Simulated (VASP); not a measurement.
# LaSi2Os2 (I4/mmm) in VASP: single point with r2SCAN

Aim: the single point of LaSi2Os2 with r2SCAN.

Program: VASP 6.6.1. These are calculated values, not measurements. Logs are shortened: lines on timing, memory, paths and dates and some standing lists are left out, and cuts for length are marked.

### Step 1. The cell of the first run

Symmetry: I4/mmm, No. 139, tetragonal system. Conventional cell: a = 4.184 Å, b = 4.184 Å, c = 10.024 Å, α = 90.00°, β = 90.00°, γ = 90.00°. Within 3.3 Å of Os (site symmetry -4m2) lie 4 Si at 2.44 Å and 4 Os at 2.96 Å and 4 La at 3.26 Å. Si (site symmetry 4mm) has 4 Os at 2.44 Å and 1 Si at 2.51 Å and 4 La at 3.21 Å within 3.3 Å. La (site symmetry 4/mmm) has 10 Si at 3.21 to 3.76 Å and 8 Os at 3.26 Å and 4 La at 4.18 Å within 4.2 Å.

### Step 2. Single point, r2SCAN

Input file POSCAR:

```
LaSi2Os2
1.0
    0.0000000000      4.1841590000      0.0000000000
    4.1841590000      0.0000000000      0.0000000000
    2.0920790000      2.0920790000     -5.0120730000
Os Si La
2 2 1
Direct
    0.7500000000      0.2500000000      0.5000000000
    0.2500000000      0.7500000000      0.5000000000
    0.3750000000      0.3750000000      0.2500000000
    0.6250000000      0.6250000000      0.7500000000
    0.0000000000      0.0000000000      0.0000000000
```

Input file INCAR.step1:

```
  PREC = Accurate
  ENCUT = 520
  ISMEAR = 0
  SIGMA = 0.0408
  LREAL = F
  LASPH = T
  NELM = 100
  NBANDS = 26
  GGA = PE
  ALGO = Normal
  EDIFF = 1E-4
  LWAVE = T
  LCHARG = F
```

Input file INCAR.step2:

```
  PREC = Accurate
  ENCUT = 520
  EDIFF = 1E-7
  ISMEAR = 0
  SIGMA = 0.0408
  LREAL = F
  LASPH = T
  NELM = 100
  ALGO = Normal
  ISIF = 2
  LWAVE = F
  LCHARG = T
  METAGGA = R2SCAN
  LMIXTAU = T
  LELF = T
  LVHAR = T
  NBANDS = 26
  ISTART = 1
```

Input file KPOINTS:

```
Automatic mesh
0
Gamma
  5 5 5
```

Potentials or basis: VASP PAW PBE potentials, release 64 (Os, Si, La).

Command:

```bash
$ cat potpaw_PBE.64/Os/POTCAR potpaw_PBE.64/Si/POTCAR potpaw_PBE.64/La/POTCAR > POTCAR
$ cp INCAR.step1 INCAR
$ mpirun -np 1 vasp_std > vasp.out
$ cp INCAR.step2 INCAR
$ mpirun -np 1 vasp_std > vasp.out
```

OUTCAR:

```text
PREC = Accurate
   ENCUT = 520
   EDIFF = 1E-7
   ISMEAR = 0
   LREAL = F
   LASPH = T
   NELM = 100
   ISIF = 2
   METAGGA = R2SCAN
   ISTART = 1

 ion  position               nearest neighbor table
   1  0.750  0.250  0.500-   3 2.44   4 2.44   3 2.44   4 2.44   2 2.96   2 2.96   2 2.96   2 2.96
                             5 3.26   5 3.26   5 3.26   5 3.26
   2  0.250  0.750  0.500-   3 2.44   4 2.44   3 2.44   4 2.44   1 2.96   1 2.96   1 2.96   1 2.96
                             5 3.26   5 3.26   5 3.26   5 3.26
   3  0.375  0.375  0.250-   1 2.44   2 2.44   2 2.44   1 2.44   4 2.51   5 3.21   5 3.21   5 3.21
                             5 3.21
   4  0.625  0.625  0.750-   1 2.44   2 2.44   2 2.44   1 2.44   3 2.51   5 3.21   5 3.21   5 3.21
                             5 3.21
   5  0.000  0.000  0.000-   3 3.21   4 3.21   4 3.21   4 3.21   3 3.21   3 3.21   4 3.21   3 3.21
                             2 3.26   1 3.26   2 3.26   1 3.26   1 3.26   2 3.26   2 3.26   1 3.26

  LATTYP: Found a body centered tetragonal cell.
 ALAT       =     4.1841590000
 C/A-ratio  =     2.3957373513

  Lattice vectors:

 A1 = (  -2.0920790000,   2.0920800000,   5.0120730000)
 A2 = (   2.0920800000,  -2.0920790000,   5.0120730000)
 A3 = (   2.0920790000,   2.0920790000,  -5.0120730000)

Analysis of symmetry for initial positions (statically):
=====================================================================
 Subroutine PRICEL returns:
 Original cell was already a primitive cell.

 Routine SETGRP: Setting up the symmetry group for a
 body centered tetragonal supercell.

 Subroutine GETGRP returns: Found 16 space group operations
 (whereof 16 operations were pure point group operations)
 out of a pool of 16 trial point group operations.

The static configuration has the point symmetry D_4h.

Analysis of symmetry for dynamics (positions and initial velocities):
=====================================================================
 Subroutine PRICEL returns:
 Original cell was already a primitive cell.

 Routine SETGRP: Setting up the symmetry group for a
 body centered tetragonal supercell.

 Subroutine GETGRP returns: Found 16 space group operations
 (whereof 16 operations were pure point group operations)
 out of a pool of 16 trial point group operations.

The dynamic configuration has the point symmetry D_4h.

 Subroutine INISYM returns: Found 16 space group operations
 (whereof 16 operations are pure point group operations),
 and found     1 'primitive' translations

----------------------------------------------------------------------------------------
[... 95 lines left out ...]
   NSW    =      0    number of steps for IOM
   IBRION =     -1    ionic relax: 0-MD 1-quasi-New 2-CG
   NFREE  =      0    steps in history (QN), initial steepest desc. (CG)
   ISIF   =      2    stress and relaxation
   ISYM   =      2    0-nonsym 1-usesym 2-fastsym
   POTIM  = 0.5000    time-step for ionic-motion
   TEBEG  =    0.0;   TEEND  =   0.0 temperature during run
   PSTRESS=    0.0 pullay stress
   NELECT =      35.0000    total number of electrons
   NUPDOWN=      -1.0000    fix difference up-down
   EMIN   =  10.00;   EMAX   =-10.00  energy-range for DOS
   EFERMI =   0.00;   METHOD = LEGACY
   ISMEAR =     0;   SIGMA  =   0.04  broadening in eV -4-tet -1-fermi 0-gaus
   EFERMI_NEDOS =   21; number of points for ismear=-14 and -15
   IALGO  =     38    algorithm
   IMIX   =      4    mixing-type and parameters
     AMIX     =   0.40;   BMIX     =  1.00
     AMIX_MAG =   1.60;   BMIX_MAG =  1.00
  volume/ion in A,a.u.               =      17.55       118.43
  Fermi-wavevector in a.u.,A,eV,Ry     =   1.205090  2.277290 19.758961  1.452243
  Thomas-Fermi vector in A             =   2.340797
   LORBIT       =      0    0 simple, 1 ext, 2 COOP (PROOUT), +10 PAW based schemes
   METAGGA = R2SCAN    functional components
   LHFCALC =     F    Hartree Fock is set to
   AEXX    =    0.0000 exact exchange contribution
   IVDW    =     0    specifies the selected vdW correction
   LEPSILON=     F    determine dielectric tensor
   LRPA    =     F    only Hartree local field effects (RPA)
 non-spin polarized calculation
 Gauss-broadening in eV      SIGMA  =   0.04
  energy-cutoff  :      520.00
  volume of cell :       87.75
 maximum number of plane-waves:      2374
   NGX = 15   NGY = 15   NGZ = 21

 number of electron      34.9999997 magnetization

 Free energy of the ion-electron system (eV)
  ---------------------------------------------------
  ext. energy  EPLUGINS =         0.00000000
  ---------------------------------------------------
  free energy    TOTEN  =      -157.00109549 eV

  energy without entropy =     -157.00022789  energy(sigma->0) =     -157.00066169

 E-fermi :   9.0113     XC(G=0): -12.5867

 val. band max:        8.9878865055   @ k =   0.0000   0.0000   0.2000
 cond. band min:       9.0578168392   @ k =  -0.2000   0.0000   0.4000
 fundamental gap:      0.0699303337
 Fermi energy:         9.0112800420

 k-point     1 :       0.0000    0.0000    0.0000
  band No.  band energies     occupation
      1     -24.1044      2.00000
      2      -7.4828      2.00000
      3      -7.4732      2.00000
      4      -7.4732      2.00000
      5      -2.2633      2.00000
      6       1.0134      2.00000
[... 511 lines left out ...]
     25      12.3166      0.00000
     26      12.3492      0.00000

------------------------ aborting loop because EDIFF is reached ----------------------------------------

  FORCE on cell =-STRESS in cart. coord.  units (eV):
  Direction    XX          YY          ZZ          XY          YZ          ZX
  --------------------------------------------------------------------------------------
  -------------------------------------------------------------------------------------
  Total        0.2799963      0.2799963     -1.0882202     -0.0000000     -0.0000001     -0.0000001
  in kB        5.1124500      5.1124500    -19.8698059     -0.0000000     -0.0000020     -0.0000020
  external PRESSURE =      -3.2149687 kB  Pullay stress =       0.0000000 kB

 VOLUME and BASIS-vectors are now :
 -----------------------------------------------------------------------------
  energy-cutoff  :      520.00
  volume of cell :       87.75
      direct lattice vectors                 reciprocal lattice vectors
     0.000000000  4.184159000  0.000000000     0.000000000  0.238996654  0.099759098
     4.184159000  0.000000000  0.000000000     0.238996654  0.000000000  0.099759098
     2.092079000  2.092079000 -5.012073000     0.000000000  0.000000000 -0.199518243

 POSITION                                       TOTAL-FORCE (eV/Angst)
 -----------------------------------------------------------------------------------
      2.09208      4.18416     -2.50604         0.000000     -0.000000      0.000000
      4.18416      2.09208     -2.50604         0.000000      0.000000      0.000000
      2.09208      2.09208     -1.25302        -0.000000     -0.000000     -1.609316
      4.18416      4.18416     -3.75905         0.000000      0.000000      1.609316
      0.00000      0.00000      0.00000        -0.000000     -0.000000      0.000000
 -----------------------------------------------------------------------------------
    total drift:                               -0.000000     -0.000000     -0.000000

  FREE ENERGIE OF THE ION-ELECTRON SYSTEM (eV)
  ---------------------------------------------------
  free  energy   TOTEN  =      -157.0010954927 eV

  energy  without entropy=     -157.0002278911  energy(sigma->0) =     -157.00066169
```

Run time: 7.6 min. Hardware: 1 thread of Intel Xeon Platinum 8259CL at 2.50GHz (Skylake/Cascade Lake), shared host; peak memory 0.27 GiB.

Results:

| Quantity | Value |
| --- | --- |
| Free energy | -157.0011 eV |
| Pressure | -0.3 GPa |
| Largest force | 1.609 eV/Å |
| Band gap on the k mesh | zero (an odd number of electrons rules out a gap without spin polarisation) |

Forces on the atoms (eV/Å):
```
Os   0.000  0.000  0.000
Os   0.000  0.000  0.000
Si   0.000  0.000 -1.609
Si   0.000  0.000  1.609
La   0.000  0.000  0.000
```

Levels at points of the mesh, in eV from the Fermi level:
```csv
k point,band 15,band 16,band 17,band 18,band 19,band 20
"(0.00, 0.00, 0.00)",-1.00,-0.52,-0.37,-0.37,0.51,2.05
```

Caveat: the PAW data sets were made with another functional, which shifts forces and pressure a little; spin-orbit coupling is left out, which moves the levels of the heavy elements.

The gap in the log of VASP goes by the Fermi energy; the results here count the filled bands.